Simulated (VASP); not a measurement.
# VMo (Cmmm) in VASP: electric field gradients with PBEsol

Aim: the electric field gradients of VMo with PBEsol.

Everything below comes from runs of VASP 6.6.1. Logs are shortened: lines on timing, memory, paths and dates and some standing lists are left out, and cuts for length are marked.

## 1. The cell of the first run

Symmetry: Cmmm, No. 65, orthorhombic system. The conventional cell has a = 3.075 Å, b = 4.448 Å, c = 4.229 Å, α = 90.00°, β = 90.00°, γ = 90.00°. V (site symmetry mmm) has 8 Mo at 2.61 to 3.07 Å and 6 V at 2.70 to 3.07 Å within 3.4 Å. Mo (site symmetry mmm) has 8 V at 2.61 to 3.07 Å and 6 Mo at 2.70 to 3.07 Å within 3.4 Å.

## 2. Electric field gradients, PBEsol

Contents of INCAR:

```
SYSTEM = VMo
PREC = Accurate
ENCUT = 520
EDIFF = 1E-8
ISMEAR = -1
SIGMA = 0.05
LREAL = .FALSE.
LASPH = .TRUE.
NELM = 60
ALGO = Normal
ISIF = 2
LWAVE = .FALSE.
LCHARG = .FALSE.
GGA = PS
LEFG = .TRUE.
NBANDS = 20
```

Contents of KPOINTS:

```
Automatic mesh
0
G
  14 14 9
  0 0 0
```

Contents of POSCAR:

```
VMo
1.0
    1.5372777900     -2.2240280561      0.0000000000
    1.5372777900      2.2240280561      0.0000000000
    0.0000000000      0.0000000000      4.2290126323
V Mo
1 1
Direct
    0.5000000000      0.5000000000      0.5000000000
    0.0000000000      0.0000000000      0.0000000000
```

Potentials or basis: VASP PAW PBE potentials, release 64 (V_sv, Mo_sv).

Command:

```
$ cat potpaw_PBE.64/V_sv/POTCAR potpaw_PBE.64/Mo_sv/POTCAR > POTCAR
$ mpirun -np 1 vasp_std > vasp.out
```

OUTCAR:

```text
SYSTEM = VMo
   PREC = Accurate
   ENCUT = 520
   EDIFF = 1E-8
   ISMEAR = -1
   LREAL = .FALSE.
   LASPH = .TRUE.
   NELM = 60
   ISIF = 2
   GGA = PS

 ion  position               nearest neighbor table
   1  0.500  0.500  0.500-   2 2.61   2 2.61   2 2.61   2 2.61   2 3.07   2 3.07   2 3.07   2 3.07

   2  0.000  0.000  0.000-   1 2.61   1 2.61   1 2.61   1 2.61   1 3.07   1 3.07   1 3.07   1 3.07

  LATTYP: Found a base centered orthorhombic cell.
 ALAT       =     3.0745555800
 B/A-ratio  =     1.4467314044
 C/A-ratio  =     1.3754874558

  Lattice vectors:

 A1 = (   1.5372777900,  -2.2240280561,   0.0000000000)
 A2 = (   1.5372777900,   2.2240280561,   0.0000000000)
 A3 = (   0.0000000000,   0.0000000000,   4.2290126323)

Analysis of symmetry for initial positions (statically):
=====================================================================
 Subroutine PRICEL returns:
 Original cell was already a primitive cell.

 Routine SETGRP: Setting up the symmetry group for a
 base centered orthorhombic supercell.

 Subroutine GETGRP returns: Found  8 space group operations
 (whereof  8 operations were pure point group operations)
 out of a pool of  8 trial point group operations.

The static configuration has the point symmetry D_2h.

Analysis of symmetry for dynamics (positions and initial velocities):
=====================================================================
 Subroutine PRICEL returns:
 Original cell was already a primitive cell.

 Routine SETGRP: Setting up the symmetry group for a
 base centered orthorhombic supercell.

 Subroutine GETGRP returns: Found  8 space group operations
 (whereof  8 operations were pure point group operations)
 out of a pool of  8 trial point group operations.

The dynamic configuration has the point symmetry D_2h.

 Subroutine INISYM returns: Found  8 space group operations
 (whereof  8 operations are pure point group operations),
 and found     1 'primitive' translations

----------------------------------------------------------------------------------------

                                     Primitive cell

  volume of cell :      28.9176

  direct lattice vectors                    reciprocal lattice vectors
     1.537277790 -2.224028056  0.000000000     0.325250259 -0.224817308  0.000000000
     1.537277790  2.224028056  0.000000000     0.325250259  0.224817308  0.000000000
     0.000000000  0.000000000  4.229012632     0.000000000  0.000000000  0.236461814

  length of vectors
     2.703613101  2.703613101  4.229012632     0.395386587  0.395386587  0.236461814

  position of ions in fractional coordinates (direct lattice)
     0.500000000  0.500000000  0.500000000
     0.000000000  0.000000000  0.000000000

  ion indices of the primitive-cell ions
   primitive index   ion index
                 1           1
                 2           2

----------------------------------------------------------------------------------------

 KPOINTS: Automatic mesh

Automatic generation of k-mesh.
 Grid dimensions read from file:
 generate k-points for:   14   14    9

 Generating k-lattice:

  Cartesian coordinates                     Fractional coordinates (reciprocal lattice)
     0.023232161 -0.016058379  0.000000000     0.071428571  0.000000000  0.000000000
     0.023232161  0.016058379  0.000000000     0.000000000  0.071428571  0.000000000
     0.000000000  0.000000000  0.026273535     0.000000000  0.000000000  0.111111111

  Length of vectors
     0.028241899  0.028241899  0.026273535

  Shift w.r.t. Gamma in fractional coordinates (k-lattice)
     0.000000000  0.000000000  0.000000000

 Subroutine IBZKPT returns following result:
 ===========================================

 Found    285 irreducible k-points:

 Following reciprocal coordinates:
            Coordinates               Weight
  0.000000  0.000000  0.000000      1.000000
  0.071429  0.000000  0.000000      4.000000
  0.142857  0.000000  0.000000      4.000000
  0.214286  0.000000  0.000000      4.000000
  0.285714 -0.000000  0.000000      4.000000
  0.357143 -0.000000  0.000000      4.000000
[... 16 lines left out ...]
  0.214286  0.142857  0.000000      4.000000
  0.285714  0.142857  0.000000      4.000000
 [... further k-points ...]
   k-points           NKPTS =    285   k-points in BZ     NKDIM =    285   number of bands    NBANDS=     20
   number of dos      NEDOS =    301   number of ions     NIONS =      2
   total plane-waves  NPLWV =  12800
   dimension x,y,z NGX =    20 NGY =   20 NGZ =   32
   dimension x,y,z NGXF=    40 NGYF=   40 NGZF=   64
   ions per type =               1   1
   NGX,Y,Z   is equivalent  to a cutoff of  12.30, 12.30, 12.58 a.u.
   NGXF,Y,Z  is equivalent  to a cutoff of  24.60, 24.60, 25.16 a.u.
 SYSTEM =  VMo
   PREC   = accura    normal or accurate (medium, high low for compatibility)
   ISTART =      0    job   : 0-new  1-cont  2-samecut
   ICHARG =      2    charge: 1-file 2-atom 10-const
   ISPIN  =      1    spin polarized calculation?
   LNONCOLLINEAR =      F non collinear calculations
   LSORBIT =      F    spin-orbit coupling
   LASPH  =      T    aspherical Exc in radial PAW
   ENCUT  =  520.0 eV  38.22 Ry    6.18 a.u.   5.03  5.03  7.86*2*pi/ulx,y,z
   NELM   =     60;   NELMIN=  2; NELMDL= -5     # of ELM steps
   EDIFF  = 0.1E-07   stopping-criterion for ELM
   LREAL  =      F    real-space projection
   EDIFFG = 0.1E-06   stopping-criterion for IOM
   NSW    =      0    number of steps for IOM
   IBRION =     -1    ionic relax: 0-MD 1-quasi-New 2-CG
   NFREE  =      0    steps in history (QN), initial steepest desc. (CG)
   ISIF   =      2    stress and relaxation
   ISYM   =      2    0-nonsym 1-usesym 2-fastsym
   POTIM  = 0.5000    time-step for ionic-motion
   TEBEG  =    0.0;   TEEND  =   0.0 temperature during run
   PSTRESS=    0.0 pullay stress
   NELECT =      27.0000    total number of electrons
   NUPDOWN=      -1.0000    fix difference up-down
   EMIN   =  10.00;   EMAX   =-10.00  energy-range for DOS
   EFERMI =   0.00;   METHOD = LEGACY
   ISMEAR =    -1;   SIGMA  =   0.05  broadening in eV -4-tet -1-fermi 0-gaus
   EFERMI_NEDOS =   21; number of points for ismear=-14 and -15
   IALGO  =     38    algorithm
   IMIX   =      4    mixing-type and parameters
     AMIX     =   0.40;   BMIX     =  1.00
     AMIX_MAG =   1.60;   BMIX_MAG =  1.00
  volume/ion in A,a.u.               =      14.46        97.57
  Fermi-wavevector in a.u.,A,eV,Ry     =   1.600082  3.023716 34.834482  2.560262
  Thomas-Fermi vector in A             =   2.697274
   LORBIT       =      0    0 simple, 1 ext, 2 COOP (PROOUT), +10 PAW based schemes
   GGA     = PS    functional components
   LHFCALC =     F    Hartree Fock is set to
   AEXX    =    0.0000 exact exchange contribution
   IVDW    =     0    specifies the selected vdW correction
   LEPSILON=     F    determine dielectric tensor
   LRPA    =     F    only Hartree local field effects (RPA)
 non-spin polarized calculation
  energy-cutoff  :      520.00
  volume of cell :       28.92
 maximum number of plane-waves:       795
   NGX = 11   NGY = 11   NGZ = 15

 number of electron      26.9999993 magnetization

 Free energy of the ion-electron system (eV)
  ---------------------------------------------------
  ext. energy  EPLUGINS =         0.00000000
  ---------------------------------------------------
  free energy    TOTEN  =       -21.60342084 eV

  energy without entropy =      -21.58900745  energy(sigma->0) =      -21.59621414

 E-fermi :  10.9903     XC(G=0): -13.3363

 val. band max:       10.9883747383   @ k =   0.0000   0.0000   0.2222
 cond. band min:      10.9920138539   @ k =  -0.4286   0.2143   0.2222
 fundamental gap:      0.0036391156
 Fermi energy:        10.9902843179

 k-point     1 :       0.0000    0.0000    0.0000
  band No.  band energies     occupation
      1     -52.5884      2.00000
      2     -49.4239      2.00000
      3     -26.6740      2.00000
      4     -26.3524      2.00000
      5     -26.1978      2.00000
      6     -23.4161      2.00000
[... 12 lines left out ...]
     19      13.7579      0.00000
     20      15.8415      0.00000

 k-point     2 :       0.0714    0.0000    0.0000
  band No.  band energies     occupation
      1     -52.5849      2.00000
      2     -49.4166      2.00000
      3     -26.6659      2.00000
      4     -26.3644      2.00000
      5     -26.2102      2.00000
      6     -23.4156      2.00000
[... 498 lines left out ...]
 k-point    24 :       0.2857    0.1429    0.0000
  band No.  band energies     occupation
      1     -52.5301      2.00000
      2     -49.3021      2.00000
      3     -26.5935      2.00000
      4     -26.5289      2.00000
      5     -26.3602      2.00000
      6     -23.7153      2.00000
[... 12 lines left out ...]
     19      14.6220      0.00000
     20      21.0724      0.00000

 [... further k-points ...]
[... 5 lines left out ...]
  --------------------------------------------------------------------------------------
  -------------------------------------------------------------------------------------
  Total       -0.9823671     -1.0452141     -0.9131281      0.0000000      0.0000000      0.0000000
  in kB      -54.4280517    -57.9100940    -50.5918671      0.0000000      0.0000000      0.0000000
  external PRESSURE =     -54.3100043 kB  Pullay stress =       0.0000000 kB

 VOLUME and BASIS-vectors are now :
 -----------------------------------------------------------------------------
  energy-cutoff  :      520.00
  volume of cell :       28.92
      direct lattice vectors                 reciprocal lattice vectors
     1.537277790 -2.224028056  0.000000000     0.325250259 -0.224817308  0.000000000
     1.537277790  2.224028056  0.000000000     0.325250259  0.224817308  0.000000000
     0.000000000  0.000000000  4.229012632     0.000000000  0.000000000  0.236461814

 POSITION                                       TOTAL-FORCE (eV/Angst)
 -----------------------------------------------------------------------------------
      1.53728      0.00000      2.11451         0.000000     -0.000000      0.000000
      0.00000      0.00000      0.00000        -0.000000      0.000000      0.000000
 -----------------------------------------------------------------------------------
    total drift:                                0.000000      0.000000      0.000000

  FREE ENERGIE OF THE ION-ELECTRON SYSTEM (eV)
  ---------------------------------------------------
  free  energy   TOTEN  =       -21.6034208398 eV

  energy  without entropy=      -21.5890074483  energy(sigma->0) =      -21.59621414

 Electric field gradients (V/A^2)
---------------------------------------------------------------------
 ion       V_xx      V_yy      V_zz      V_xy      V_xz      V_yz
---------------------------------------------------------------------
   1       3.536     2.814    -6.349    -0.000     0.000     0.000
   2       0.657   -31.097    30.441     0.000     0.000     0.000
---------------------------------------------------------------------

 Electric field gradients after diagonalization (V/A^2)
 (convention: |V_zz| > |V_xx| > |V_yy|)
----------------------------------------------------------------------
 ion       V_xx      V_yy      V_zz     asymmetry (V_yy - V_xx)/ V_zz
----------------------------------------------------------------------
   1       3.536     2.814    -6.349       0.114
   2      30.441     0.657   -31.097       0.958
----------------------------------------------------------------------

           NMR quadrupolar parameters

 Cq : quadrupolar parameter    Cq=e*Q*V_zz/h
 eta: asymmetry parameters     (V_yy - V_xx)/ V_zz
 Q  : nuclear electric quadrupole moment in mb (millibarn)
----------------------------------------------------------------------
 ion       Cq(MHz)       eta       Q (mb)
----------------------------------------------------------------------
   1      -0.015       0.114       1.000
   2      -0.075       0.958       1.000
----------------------------------------------------------------------
```

Wall time 83 s (1 thread of AMD EPYC 7R13 (Zen 3), shared host); peak memory 0.24 GiB.

Results:

* Free energy: -21.6034 eV
* Pressure: -5.4 GPa

Levels at points of the mesh, in eV from the Fermi level:
| k point | band 10 | band 11 | band 12 | band 13 | band 14 | band 15 | band 16 | band 17 | band 18 | band 19 |
| --- | --- | --- | --- | --- | --- | --- | --- | --- | --- | --- |
| (0.00, 0.00, 0.00) | -4.29 | -2.29 | -0.55 | -0.25 | 0.23 | 2.03 | 2.09 | 2.32 | 2.40 | 2.77 |
| (0.50, 0.00, 0.00) | -2.57 | -2.11 | -1.58 | -0.94 | -0.37 | 1.69 | 2.00 | 2.49 | 3.39 | 5.05 |
| (0.50, 0.50, 0.00) | -4.15 | -3.51 | -2.20 | 1.41 | 2.42 | 2.94 | 3.23 | 4.01 | 4.33 | 5.19 |

Electric field gradients, principal values (V/Å²):
```tsv
atom	least	middle	greatest (by size)
1 V	2.814	3.536	-6.349
2 Mo	0.657	30.441	-31.097
```

Caveat: without QUAD_EFG the Cq values of the log hold for a quadrupole moment of 1 mb, not for the nuclei; the PAW data sets were made with another functional, which shifts forces and pressure a little.
